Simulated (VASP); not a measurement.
# RbBiO3 (Pm-3m) in VASP: settings compared, part 2 of 2

VASP 6.6.1.

### Step 3. Single point, PBEsol

The input, INCAR:

```
ALGO     = Normal         # electronic algorithm
EDIFF    = 1E-6           # SCF threshold, eV
ENCUT    = 600            # plane-wave cutoff, eV
GGA      = PS             # functional
GGA_COMPAT= False        
ISIF     = 2              # what is computed and relaxed
ISMEAR   = 1              # smearing method
LASPH    = True           # aspherical terms in the spheres
LCHARG   = False          # write CHGCAR
LREAL    = False          # projectors in reciprocal space
LWAVE    = False          # write WAVECAR
NBANDS   = 29             # bands
NELM     = 120            # most SCF steps
PREC     = Accurate       # precision mode
SIGMA    = 0.1            # smearing width, eV
```

The input, KPOINTS:

```
k-points
0
Gamma
  3 3 3
```

The input, POSCAR:

```
RbBiO3
1.0
    4.2598220000      0.0000000000      0.0000000000
    0.0000000000      4.2598220000      0.0000000000
    0.0000000000      0.0000000000      4.2598220000
Rb Bi O
1 1 3
Direct
    0.0000000000      0.0000000000      0.0000000000
    0.5000000000      0.5000000000      0.5000000000
    0.5000000000      0.5000000000      0.0000000000
    0.5000000000      0.0000000000      0.5000000000
    0.0000000000      0.5000000000      0.5000000000
```

Potentials or basis: VASP PAW PBE potentials, release 64 (Rb_sv, Bi_d, O).

Command:

```
> cat potpaw_PBE.64/Rb_sv/POTCAR potpaw_PBE.64/Bi_d/POTCAR potpaw_PBE.64/O/POTCAR > POTCAR
> mpirun -np 1 vasp_std > vasp.out
```

OUTCAR:

```text
EDIFF = 1E-6
   ENCUT = 600
   GGA = PS
   ISIF = 2
   ISMEAR = 1
   LASPH = True
   LREAL = False
   NELM = 120
   PREC = Accurate

 ion  position               nearest neighbor table
   1  0.000  0.000  0.000-   3 3.01   4 3.01   5 3.01   4 3.01   5 3.01   3 3.01   5 3.01   5 3.01
                             3 3.01   4 3.01   4 3.01   3 3.01   2 3.69   2 3.69   2 3.69   2 3.69
   2  0.500  0.500  0.500-   3 2.13   4 2.13   5 2.13   3 2.13   4 2.13   5 2.13   1 3.69   1 3.69
                             1 3.69   1 3.69   1 3.69   1 3.69   1 3.69   1 3.69
[... 313 lines left out ...]
  -------------------------------------------------------------------------------------
  Total       -0.9829372     -0.9829372     -0.9829372      0.0000000     -0.0000000      0.0000000
  in kB      -20.3733299    -20.3733299    -20.3733299      0.0000000     -0.0000000      0.0000000
  external PRESSURE =     -20.3733299 kB  Pullay stress =       0.0000000 kB

 VOLUME and BASIS-vectors are now :
 -----------------------------------------------------------------------------
  energy-cutoff  :      600.00
  volume of cell :       77.30
      direct lattice vectors                 reciprocal lattice vectors
     4.259822000  0.000000000  0.000000000     0.234751593  0.000000000  0.000000000
     0.000000000  4.259822000  0.000000000     0.000000000  0.234751593  0.000000000
     0.000000000  0.000000000  4.259822000     0.000000000  0.000000000  0.234751593

 POSITION                                       TOTAL-FORCE (eV/Angst)
 -----------------------------------------------------------------------------------
      0.00000      0.00000      0.00000         0.000000      0.000000      0.000000
      2.12991      2.12991      2.12991         0.000000      0.000000      0.000000
      2.12991      2.12991      0.00000         0.000000      0.000000      0.000000
      2.12991      0.00000      2.12991         0.000000      0.000000      0.000000
      0.00000      2.12991      2.12991         0.000000      0.000000      0.000000
 -----------------------------------------------------------------------------------
    total drift:                                0.000000      0.000000      0.000000

  FREE ENERGIE OF THE ION-ELECTRON SYSTEM (eV)
  ---------------------------------------------------
  free  energy   TOTEN  =       -26.4103366730 eV

  energy  without entropy=      -26.4130623310  energy(sigma->0) =      -26.41124523
```

OSZICAR:

```text
N       E                     dE             d eps       ncg     rms          rms(c)
DAV:   1     0.459783658122E+03    0.45978E+03   -0.23960E+04   232   0.181E+03
DAV:   2     0.194933059432E+02   -0.44029E+03   -0.41415E+03   264   0.450E+02
DAV:   3    -0.290097041068E+02   -0.48503E+02   -0.47881E+02   294   0.152E+02
DAV:   4    -0.305949857511E+02   -0.15853E+01   -0.15777E+01   315   0.278E+01
DAV:   5    -0.306613482315E+02   -0.66362E-01   -0.66318E-01   305   0.475E+00    0.119E+01
DAV:   6    -0.265007496262E+02    0.41606E+01   -0.13497E+01   316   0.479E+01    0.567E+00
DAV:   7    -0.264750247790E+02    0.25725E-01   -0.13786E+00   262   0.656E+00    0.311E+00
DAV:   8    -0.264204131248E+02    0.54612E-01   -0.26803E-01   281   0.347E+00    0.684E-01
DAV:   9    -0.264098919263E+02    0.10521E-01   -0.39882E-02   350   0.154E+00    0.152E-01
DAV:  10    -0.264102770451E+02   -0.38512E-03   -0.31724E-03   283   0.473E-01    0.416E-02
DAV:  11    -0.264103415762E+02   -0.64531E-04   -0.23320E-04   344   0.919E-02    0.179E-02
DAV:  12    -0.264103366477E+02    0.49285E-05   -0.21418E-05   313   0.337E-02    0.448E-03
DAV:  13    -0.264103366730E+02   -0.25325E-07   -0.96597E-07   206   0.718E-03
   1 F= -.26410337E+02 E0= -.26411245E+02  d E =0.272566E-02
```

stdout:

```text
POSCAR found type information on POSCAR RbBiO
 POSCAR found :  3 types and       5 ions
 scaLAPACK will be used
 -----------------------------------------------------------------------------
|                                                                             |
|                                                                             |
|     You enforced a specific xc type in the INCAR file but a different       |
|     I HOPE YOU KNOW WHAT YOU ARE DOING!                                     |
|                                                                             |
 -----------------------------------------------------------------------------

 LDA part: xc-table for (Slater+PW92), standard interpolation
 POSCAR, INCAR and KPOINTS ok, starting setup
 FFT: planning ... GRIDC
 FFT: planning ... GRID_SOFT
 FFT: planning ... GRID
 WAVECAR not read
 entering main loop
```

Wall time 15 s (1 thread of Intel Xeon Platinum 8259CL at 2.50GHz (Skylake/Cascade Lake), shared host); peak memory 0.2 GiB.

Results:

* Free energy: -26.4103 eV
* Pressure: -2.0 GPa
* Band gap on the k mesh: zero (bands 21 and 22 overlap by 0.50 eV)

Caveat: the k points lie up to 0.49 Å⁻¹ apart; the PAW data sets were made with another functional, which shifts forces and pressure a little; spin-orbit coupling is left out, which moves the levels of the heavy elements.

### Step 4. Single point, BLYP

The input, INCAR:

```
SYSTEM = RbBiO3
PREC = Accurate ; ENCUT = 600
EDIFF = 1E-6 ; ISMEAR = 1
SIGMA = 0.1 ; LREAL = .FALSE.
LASPH = .TRUE. ; NELM = 120
ALGO = Normal ; ISIF = 2
LWAVE = .FALSE. ; LCHARG = .FALSE.
GGA = B5 ; ALDAX = 1.0
AGGAX = 1.0 ; AGGAC = 1.0
ALDAC = 0.0 ; NBANDS = 29
GGA_COMPAT = .FALSE.
```

The input, KPOINTS:

```
regular mesh
0
G
  3 3 3
  0 0 0
```

POSCAR is that of step 3.

Command:

```
> cat potpaw_PBE.64/Rb_sv/POTCAR potpaw_PBE.64/Bi_d/POTCAR potpaw_PBE.64/O/POTCAR > POTCAR
> mpirun -np 1 vasp_std > vasp.out
```

Wall time 36 s (1 thread of Intel Xeon Platinum 8259CL at 2.50GHz (Skylake/Cascade Lake), shared host); peak memory 0.2 GiB.

The run converged. Its results:

* Free energy: -23.1074 eV
* Pressure: 7.1 GPa
* Band gap on the k mesh: zero (bands 21 and 22 overlap by 0.47 eV)

Levels at points of the mesh, in eV from the Fermi level:
```
           k point  band 18  band 19  band 20  band 21  band 22  band 23  band 24  band 25
(0.00, 0.00, 0.00)    -0.65    -0.65    -0.52    -0.52    -0.52     7.56     8.10     8.10
```

Caveat: the k points lie up to 0.49 Å⁻¹ apart; the PAW data sets were made with another functional, which shifts forces and pressure a little; spin-orbit coupling is left out, which moves the levels of the heavy elements.

### Step 5. The runs side by side

| level | potentials or basis | gap on the mesh (eV) | pressure (GPa) |
| --- | --- | --- | --- |
| LDA | VASP PAW LDA potentials, release 64 (Rb_sv, Bi_d, O) | none | -5.8 |
| PBEsol | VASP PAW PBE potentials, release 64 (Rb_sv, Bi_d, O) | none | -2.0 |
| BLYP | VASP PAW PBE potentials, release 64 (Rb_sv, Bi_d, O) | none | 7.1 |

Alike in all rows: task single point; no spin polarisation; cell as given; k mesh 3 × 3 × 3; cutoff (eV) 600; smearing methfessel-paxton 0.1 eV.

Caveats: all runs use coarse meshes; spin-orbit coupling is left out, which moves the levels of the heavy elements; the PAW data sets were made with another functional, which shifts forces and pressure a little (at least some runs).

Total energies depend on the potentials used, so only differences within one code and one set of settings carry meaning.
